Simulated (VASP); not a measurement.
# CuC23 (a cell with a defect) in VASP: a series of runs

One crystal, CuC23 (a cell with a defect), is run at these levels: PBEsol+U; tasks: single point.

All numbers are computed with VASP 6.6.1; they aren't measurements. Logs are shortened: lines on timing, memory, paths and dates and some standing lists are left out, and cuts for length are marked.

## (1) The crystal as given

The cell holds a defect, 24 atoms: a = 7.566 Å, b = 5.044 Å, c = 5.044 Å, α = 60.00°, β = 60.00°, γ = 60.00°.

## (2) Single point, PBEsol+U, collinear spin, ferromagnetic start

INCAR

```
SYSTEM = CuC23
PREC = Accurate
ENCUT = 450
EDIFF = 1E-5
ISMEAR = 0
SIGMA = 0.03
LREAL = Auto
LASPH = .True.
NELM = 120
ALGO = Normal
ISIF = 2
LWAVE = .False.
LCHARG = .False.
ISPIN = 2
MAGMOM = 1 0 0 0 0 0 0 0 0 0 0 0 0 0 0 0 0 0 0 0 0 0 0 0
LORBIT = 11
LMAXMIX = 4
LDAU = .True.
LDAUTYPE = 2
LDAUL = 2 -1
LDAUU = 5 0
LDAUJ = 0 0
LDAUPRINT = 1
GGA = PS
KPAR = 4
```

KPOINTS

```
Automatic mesh
0
Gamma
  3 4 4
  0 0 0
```

POSCAR

```
CuC23
1.0
    0.0000000000      5.3503200000      5.3503200000
    3.5668800000      0.0000000000      3.5668800000
    3.5668800000      3.5668800000      0.0000000000
Cu C
1 23
Direct
    0.0000000000      0.0000000000      0.0000000000
    0.0000000000      0.0000000000      0.5000000000
    0.0000000000      0.5000000000      0.0000000000
    0.0000000000      0.5000000000      0.5000000000
    0.3333330000      0.0000000000      0.0000000000
    0.3333330000      0.0000000000      0.5000000000
    0.3333330000      0.5000000000      0.0000000000
    0.3333330000      0.5000000000      0.5000000000
    0.6666670000      0.0000000000      0.0000000000
    0.6666670000      0.0000000000      0.5000000000
    0.6666670000      0.5000000000      0.0000000000
    0.6666670000      0.5000000000      0.5000000000
    0.0833333333      0.1250000000      0.1250000000
    0.0833333333      0.1250000000      0.6250000000
    0.0833333333      0.6250000000      0.1250000000
    0.0833333333      0.6250000000      0.6250000000
    0.4166663333      0.1250000000      0.1250000000
    0.4166663333      0.1250000000      0.6250000000
    0.4166663333      0.6250000000      0.1250000000
    0.4166663333      0.6250000000      0.6250000000
    0.7500003333      0.1250000000      0.1250000000
    0.7500003333      0.1250000000      0.6250000000
    0.7500003333      0.6250000000      0.1250000000
    0.7500003333      0.6250000000      0.6250000000
```

Potentials or basis: VASP PAW PBE potentials, release 64 (Cu, C).

Command:

```sh
$ cat potpaw_PBE.64/Cu/POTCAR potpaw_PBE.64/C/POTCAR > POTCAR
$ mpirun -np 4 vasp_std > vasp.out
```

OUTCAR:

```text
SYSTEM = CuC23
   PREC = Accurate
   ENCUT = 450
   EDIFF = 1E-5
   ISMEAR = 0
   LREAL = Auto
   LASPH = .True.
   NELM = 120
   ISIF = 2
   ISPIN = 2
   LORBIT = 11
   GGA = PS

 ion  position               nearest neighbor table
   1  0.000  0.000  0.000-  21 1.54  13 1.54  15 1.54  14 1.54
   2  0.000  0.000  0.500-  22 1.54  14 1.54  16 1.54  13 1.54
   3  0.000  0.500  0.000-  23 1.54  15 1.54  16 1.54  13 1.54
   4  0.000  0.500  0.500-  24 1.54  16 1.54  14 1.54  15 1.54
   5  0.333  0.000  0.000-  13 1.54  17 1.54  18 1.54  19 1.54
   6  0.333  0.000  0.500-  14 1.54  18 1.54  17 1.54  20 1.54
[... 16 lines left out ...]
  23  0.750  0.625  0.125-   3 1.54  11 1.54   9 1.54  12 1.54
  24  0.750  0.625  0.625-   4 1.54  12 1.54  11 1.54  10 1.54

  LATTYP: Found a face centered orthorhombic cell.
 ALAT       =     5.0443300714
 B/A-ratio  =     1.7320508076
 C/A-ratio  =     2.4494897428

  Lattice vectors:

 A1 = (   0.0000000000,   5.3503200000,   5.3503200000)
 A2 = (  -3.5668800000,   1.7834400000,   5.3503200000)
 A3 = (   3.5668800000,  -0.0000000000,   3.5668800000)

Analysis of symmetry for initial positions (statically):
=====================================================================
 Subroutine PRICEL returns:
 Original cell was already a primitive cell.

 Routine SETGRP: Setting up the symmetry group for a
 face centered orthorhombic supercell.

 Subroutine GETGRP returns: Found  2 space group operations
 (whereof  2 operations were pure point group operations)
 out of a pool of  8 trial point group operations.

The static configuration has the point symmetry C_1h.

Analysis of symmetry for dynamics (positions and initial velocities):
=====================================================================
 Subroutine PRICEL returns:
 Original cell was already a primitive cell.

 Routine SETGRP: Setting up the symmetry group for a
 face centered orthorhombic supercell.

 Subroutine GETGRP returns: Found  2 space group operations
 (whereof  2 operations were pure point group operations)
 out of a pool of  8 trial point group operations.

The dynamic configuration has the point symmetry C_1h.

Analysis of structural, dynamic, and magnetic symmetry:
=====================================================================
 Subroutine PRICEL returns:
 Original cell was already a primitive cell.

 Routine SETGRP: Setting up the symmetry group for a
 face centered orthorhombic supercell.

 Subroutine GETGRP returns: Found  2 space group operations
 (whereof  2 operations were pure point group operations)
 out of a pool of  8 trial point group operations.

The overall configuration has the point symmetry C_1h.

 Subroutine INISYM returns: Found  2 space group operations
 (whereof  2 operations are pure point group operations),
 and found     1 'primitive' translations

----------------------------------------------------------------------------------------

                                     Primitive cell

  volume of cell :     136.1403

  direct lattice vectors                    reciprocal lattice vectors
     0.000000000  5.350320000  5.350320000    -0.093452354  0.093452354  0.093452354
     3.566880000  0.000000000  3.566880000     0.140178531 -0.140178531  0.140178531
     3.566880000  3.566880000  0.000000000     0.140178531  0.140178531 -0.140178531

  length of vectors
     7.566495107  5.044330071  5.044330071     0.161864226  0.242796338  0.242796338

  position of ions in fractional coordinates (direct lattice)
     0.000000000  0.000000000  0.000000000
     0.000000000  0.000000000  0.500000000
     0.000000000  0.500000000  0.000000000
     0.000000000  0.500000000  0.500000000
     0.333333000  0.000000000  0.000000000
     0.333333000  0.000000000  0.500000000
[... 162 lines left out ...]
   AEXX    =    0.0000 exact exchange contribution
   IVDW    =     0    specifies the selected vdW correction
   LEPSILON=     F    determine dielectric tensor
   LRPA    =     F    only Hartree local field effects (RPA)
 spin polarized calculation
 Gauss-broadening in eV      SIGMA  =   0.03
  energy-cutoff  :      450.00
  volume of cell :      136.14
 maximum number of plane-waves:      2968
 NGX is ok and might be reduce to    54
   NGX = 27   NGY = 17   NGZ = 17

atom =   1  type =  1  l = 2

 onsite density matrix

spin component  1

  0.9655 -0.0031 -0.0004  0.0037 -0.0001
 -0.0031  0.9674  0.0000 -0.0031 -0.0000
 -0.0004  0.0000  0.9800  0.0003  0.0000
  0.0037 -0.0031  0.0003  0.9655  0.0003
 -0.0001 -0.0000  0.0000  0.0003  0.9799

spin component  2

  0.9650 -0.0030 -0.0004  0.0032 -0.0001
 -0.0030  0.9661  0.0000 -0.0030 -0.0001
 -0.0004  0.0000  0.9799  0.0003  0.0000
  0.0032 -0.0030  0.0003  0.9650  0.0003
 -0.0001 -0.0001  0.0000  0.0003  0.9799

 occupancies and eigenvectors

  o =  0.9617  v =  0.0000  0.0000  0.0000  0.0000  0.0000  0.7068 -0.0000  0.0266 -0.7068  0.0154      0.0000  0.0000  0.0000  0.0000  0.0000  0.0000  0.0000  0.0000  0.0000  0.0000
  o =  0.9617  v =  0.7068 -0.0000  0.0266 -0.7068  0.0153  0.0000  0.0000  0.0000  0.0000  0.0000      0.0000  0.0000  0.0000  0.0000  0.0000  0.0000  0.0000  0.0000  0.0000  0.0000
  o =  0.9628  v =  0.0000  0.0000  0.0000  0.0000  0.0000 -0.4381 -0.7850 -0.0016 -0.4381  0.0029      0.0000  0.0000  0.0000  0.0000  0.0000  0.0000  0.0000  0.0000  0.0000  0.0000
  o =  0.9638  v = -0.4466 -0.7753 -0.0037 -0.4466  0.0063  0.0000  0.0000  0.0000  0.0000  0.0000      0.0000  0.0000  0.0000  0.0000  0.0000  0.0000  0.0000  0.0000  0.0000  0.0000
  o =  0.9716  v =  0.0000  0.0000  0.0000  0.0000  0.0000 -0.5548  0.6194 -0.0128 -0.5548  0.0221      0.0000  0.0000  0.0000  0.0000  0.0000  0.0000  0.0000  0.0000  0.0000  0.0000
  o =  0.9728  v = -0.5480  0.6316 -0.0113 -0.5480  0.0196  0.0000  0.0000  0.0000  0.0000  0.0000      0.0000  0.0000  0.0000  0.0000  0.0000  0.0000  0.0000  0.0000  0.0000  0.0000
  o =  0.9798  v =  0.0000  0.0000  0.0000  0.0000  0.0000 -0.0156  0.0132  0.4998 -0.0156 -0.8657      0.0000  0.0000  0.0000  0.0000  0.0000  0.0000  0.0000  0.0000  0.0000  0.0000
  o =  0.9799  v = -0.0157  0.0086  0.4999 -0.0157 -0.8658  0.0000  0.0000  0.0000  0.0000  0.0000      0.0000  0.0000  0.0000  0.0000  0.0000  0.0000  0.0000  0.0000  0.0000  0.0000
  o =  0.9799  v =  0.0000  0.0000  0.0000  0.0000  0.0000  0.0217 -0.0000 -0.8656 -0.0217 -0.4998      0.0000  0.0000  0.0000  0.0000  0.0000  0.0000  0.0000  0.0000  0.0000  0.0000
  o =  0.9800  v =  0.0217 -0.0000 -0.8656 -0.0217 -0.4998  0.0000  0.0000  0.0000  0.0000  0.0000      0.0000  0.0000  0.0000  0.0000  0.0000  0.0000  0.0000  0.0000  0.0000  0.0000

 number of electron     103.0000033 magnetization       0.0160529

 Free energy of the ion-electron system (eV)
  ---------------------------------------------------
  ext. energy  EPLUGINS =         0.00000000
  ---------------------------------------------------
  free energy    TOTEN  =      -210.38248006 eV

  energy without entropy =     -210.38058782  energy(sigma->0) =     -210.38153394

 E-fermi :  11.1445     XC(G=0): -13.6292

 val. band max:       11.1285132572   @ k =   0.3333  -0.2500   0.2500
 cond. band min:      11.1523298211   @ k =  -0.3333   0.2500   0.2500
 fundamental gap:      0.0238165640
 Fermi energy:        11.1444993227

 spin component 1

 k-point     1 :       0.0000    0.0000    0.0000
  band No.  band energies     occupation
      1     -11.3281      1.00000
      2      -8.4010      1.00000
      3      -8.2402      1.00000
      4      -5.8466      1.00000
      5      -5.8138      1.00000
      6      -5.6633      1.00000
[... 1111 lines left out ...]
     62      18.3630      0.00000
     63      18.3788      0.00000
 Fermi energy:        11.1444993227

 spin component 2

 k-point     1 :       0.0000    0.0000    0.0000
  band No.  band energies     occupation
      1     -11.3274      1.00000
      2      -8.4003      1.00000
      3      -8.2392      1.00000
      4      -5.8454      1.00000
      5      -5.8130      1.00000
      6      -5.6627      1.00000
[... 1111 lines left out ...]
     62      18.3636      0.00000
     63      18.3798      0.00000
 [bands above 63 left out]

------------------------ aborting loop because EDIFF is reached ----------------------------------------

  FORCE on cell =-STRESS in cart. coord.  units (eV):
  Direction    XX          YY          ZZ          XY          YZ          ZX
  --------------------------------------------------------------------------------------
  -------------------------------------------------------------------------------------
  Total       26.8998397     26.3803307     26.3803307     -1.3808798      0.9042528     -1.3808798
  in kB      316.5727466    310.4588664    310.4588664    -16.2509855     10.6417653    -16.2509855
  external PRESSURE =     312.4968265 kB  Pullay stress =       0.0000000 kB

 VOLUME and BASIS-vectors are now :
 -----------------------------------------------------------------------------
  energy-cutoff  :      450.00
  volume of cell :      136.14
      direct lattice vectors                 reciprocal lattice vectors
     0.000000000  5.350320000  5.350320000    -0.093452354  0.093452354  0.093452354
     3.566880000  0.000000000  3.566880000     0.140178531 -0.140178531  0.140178531
     3.566880000  3.566880000  0.000000000     0.140178531  0.140178531 -0.140178531

 POSITION                                       TOTAL-FORCE (eV/Angst)
 -----------------------------------------------------------------------------------
      0.00000      0.00000      0.00000        -0.102235      0.146158      0.146158
      1.78344      1.78344      0.00000         0.093435      0.017052     -0.248106
      1.78344      0.00000      1.78344         0.093435     -0.248106      0.017052
      3.56688      1.78344      1.78344         0.246937     -0.021843     -0.021843
      0.00000      1.78344      1.78344         0.075870      0.030696      0.030696
      1.78344      3.56688      1.78344        -0.120041     -0.056051      0.140196
[... 16 lines left out ...]
      2.67516      4.45860      6.24204         0.078015     -0.076700     -0.073484
      4.45860      6.24204      6.24204         0.101631     -0.103402     -0.103402
 -----------------------------------------------------------------------------------
    total drift:                               -0.000184     -0.000564     -0.000562

  FREE ENERGIE OF THE ION-ELECTRON SYSTEM (eV)
  ---------------------------------------------------
  free  energy   TOTEN  =      -210.3824800582 eV

  energy  without entropy=     -210.3805878151  energy(sigma->0) =     -210.38153394

 total charge

# of ion       s       p       d       tot
------------------------------------------
    1        1.024   1.587   9.666  12.277
    2        0.834   1.719   0.000   2.554
    3        0.834   1.719   0.000   2.554
    4        0.834   1.719   0.000   2.553
    5        0.832   1.729   0.000   2.561
    6        0.829   1.733   0.000   2.563
[... 16 lines left out ...]
   23        0.828   1.741   0.000   2.569
   24        0.828   1.741   0.000   2.569
--------------------------------------------------
tot         20.310  41.608   9.666  71.584

 magnetization (x)

# of ion       s       p       d       tot
------------------------------------------
    1        0.000   0.003   0.002   0.005
    2        0.000   0.000   0.000   0.000
    3        0.000   0.000   0.000   0.000
    4        0.000  -0.000   0.000  -0.000
    5        0.000   0.000   0.000   0.000
    6        0.000   0.000   0.000   0.000
[... 16 lines left out ...]
   23        0.000   0.000   0.000   0.000
   24        0.000   0.000   0.000   0.000
--------------------------------------------------
tot          0.001   0.007   0.002   0.010
```

Run time: 5.3 min. Hardware: 4 MPI ranks of Intel Xeon Platinum 8375C at 2.90GHz (Ice Lake), shared host; peak memory 0.4 GiB.

What came out:

```
Free energy                                           : -210.3825 eV
Largest force                                         : 13.564 eV/Å
Band gap on the k mesh                                : none (metal or under the smearing width)
Net moment                                            : 0.02 μB per cell
Valence electrons inside the program's atomic spheres : Cu 12.28; C 2.55, 2.56, 2.57, 2.65, 2.67
```

Forces in eV/Å, atoms in the order of the input:
```
Cu  -0.102  0.146  0.146
C    0.093  0.017 -0.248
C    0.093 -0.248  0.017
C    0.247 -0.022 -0.022
C    0.076  0.031  0.031
C   -0.120 -0.056  0.140
C   -0.120  0.140 -0.056
C   -0.027 -0.003 -0.003
C   -0.043  0.257  0.257
C   -0.068 -0.046  0.074
C   -0.068  0.074 -0.046
C   -0.042  0.021  0.021
C    7.082  7.499  7.499
C   -7.565 -7.178  7.518
C   -7.565  7.518 -7.178
C   -0.089  0.078  0.078
C   -0.033  0.029  0.029
C    0.170 -0.093 -0.064
C    0.170 -0.064 -0.093
C   -0.118  0.014  0.014
C    7.771 -7.861 -7.861
C    0.078 -0.073 -0.077
C    0.078 -0.077 -0.073
C    0.102 -0.103 -0.103
```

Eigenvalues of the final occupation matrices:
```csv
site,spin,trace,eigenvalues
site 1 d,1,4.86,0.96 0.96 0.97 0.98 0.98
site 1 d,2,4.86,0.96 0.96 0.97 0.98 0.98
```

Caveat: the k mesh is coarse (spacing up to 0.38 Å⁻¹), so the values aren't converged; the cutoff is under 1.25 times the usual one of these potentials, so pressure, stress and relaxed cells hold a basis-set (Pulay) error; the pressure on the cell as given is tens of GPa; the PAW data sets were made with another functional, which shifts forces and pressure a little; the U is typed as a test and isn't derived for this compound. The state reached can hang on the start; a lower one may exist.

## (3) Single point, PBEsol+U, collinear spin, ferromagnetic start

INCAR, as its differences from that of step 2:

```diff
@@ -9,3 +9,3 @@
 NELM = 120
-ALGO = Normal
+ALGO = All
 ISIF = 2
@@ -14,3 +14,3 @@
 ISPIN = 2
-MAGMOM = 1 0 0 0 0 0 0 0 0 0 0 0 0 0 0 0 0 0 0 0 0 0 0 0
+MAGMOM = 3 0 0 0 0 0 0 0 0 0 0 0 0 0 0 0 0 0 0 0 0 0 0 0
 LORBIT = 11
@@ -24,2 +24,3 @@
 GGA = PS
+ISYM = 0
 KPAR = 4
```

KPOINTS is that of step 2.

POSCAR is that of step 2.

Potentials or basis: VASP PAW PBE potentials, release 64 (Cu, C).

Command:

```sh
$ cat potpaw_PBE.64/Cu/POTCAR potpaw_PBE.64/C/POTCAR > POTCAR
$ mpirun -np 4 vasp_std > vasp.out
```

Wall time 8 min (4 MPI ranks of Intel Xeon Platinum 8375C at 2.90GHz (Ice Lake), shared host); peak memory 0.77 GiB.

Results (log left out):

```
Free energy                                           : -210.3825 eV
Largest force                                         : 13.556 eV/Å
Band gap on the k mesh                                : none (metal or under the smearing width)
Net moment                                            : -0.01 μB per cell
Valence electrons inside the program's atomic spheres : Cu 12.28; C 2.55, 2.56, 2.57, 2.65, 2.67
```

Forces on the atoms (eV/Å):
```
Cu  -0.103  0.150  0.150
C    0.094  0.015 -0.248
C    0.094 -0.248  0.015
C    0.248 -0.022 -0.022
C    0.079  0.031  0.031
C   -0.121 -0.059  0.143
C   -0.121  0.143 -0.059
C   -0.026 -0.005 -0.005
C   -0.044  0.257  0.257
C   -0.069 -0.043  0.075
C   -0.069  0.075 -0.043
C   -0.044  0.023  0.023
C    7.083  7.494  7.494
C   -7.560 -7.180  7.513
C   -7.560  7.513 -7.180
C   -0.089  0.076  0.076
C   -0.031  0.027  0.027
C    0.171 -0.094 -0.063
C    0.171 -0.063 -0.094
C   -0.120  0.014  0.014
C    7.767 -7.856 -7.856
C    0.076 -0.072 -0.074
C    0.076 -0.074 -0.072
C    0.100 -0.102 -0.102
```

Levels at points of the mesh, in eV from the Fermi level:
Spin up:
```tsv
k point	band 48	band 49	band 50	band 51	band 52	band 53	band 54	band 55
(0.00, 0.00, 0.00)	-2.55	-1.98	-1.94	0.89	1.58	1.70	3.80	3.90
(0.00, 0.50, 0.00)	-3.81	-2.79	-2.78	-1.68	0.19	0.54	3.84	3.98
(0.00, 0.00, 0.50)	-3.81	-2.79	-2.78	-1.68	0.19	0.54	3.84	3.98
(0.00, 0.50, 0.50)	-3.92	-3.83	-2.67	-1.58	-0.10	0.56	3.46	3.69
```
Spin down:
```csv
k point,band 48,band 49,band 50,band 51,band 52,band 53,band 54,band 55
"(0.00, 0.00, 0.00)",-2.55,-1.98,-1.94,0.89,1.58,1.69,3.80,3.90
"(0.00, 0.50, 0.00)",-3.81,-2.79,-2.78,-1.68,0.18,0.54,3.83,3.98
"(0.00, 0.00, 0.50)",-3.81,-2.79,-2.78,-1.68,0.18,0.54,3.83,3.98
"(0.00, 0.50, 0.50)",-3.92,-3.83,-2.67,-1.58,-0.10,0.56,3.46,3.69
```

Eigenvalues of the final occupation matrices:
| site | spin | trace | eigenvalues |
| --- | --- | --- | --- |
| site 1 d | 1 | 4.86 | 0.96 0.96 0.97 0.98 0.98 |
| site 1 d | 2 | 4.86 | 0.96 0.96 0.97 0.98 0.98 |

Caveat: the k mesh is coarse (spacing up to 0.38 Å⁻¹), so the values aren't converged; the cutoff is under 1.25 times the usual one of these potentials, so pressure, stress and relaxed cells hold a basis-set (Pulay) error; the pressure on the cell as given is tens of GPa; the PAW data sets were made with another functional, which shifts forces and pressure a little; the U is typed as a test and isn't derived for this compound.
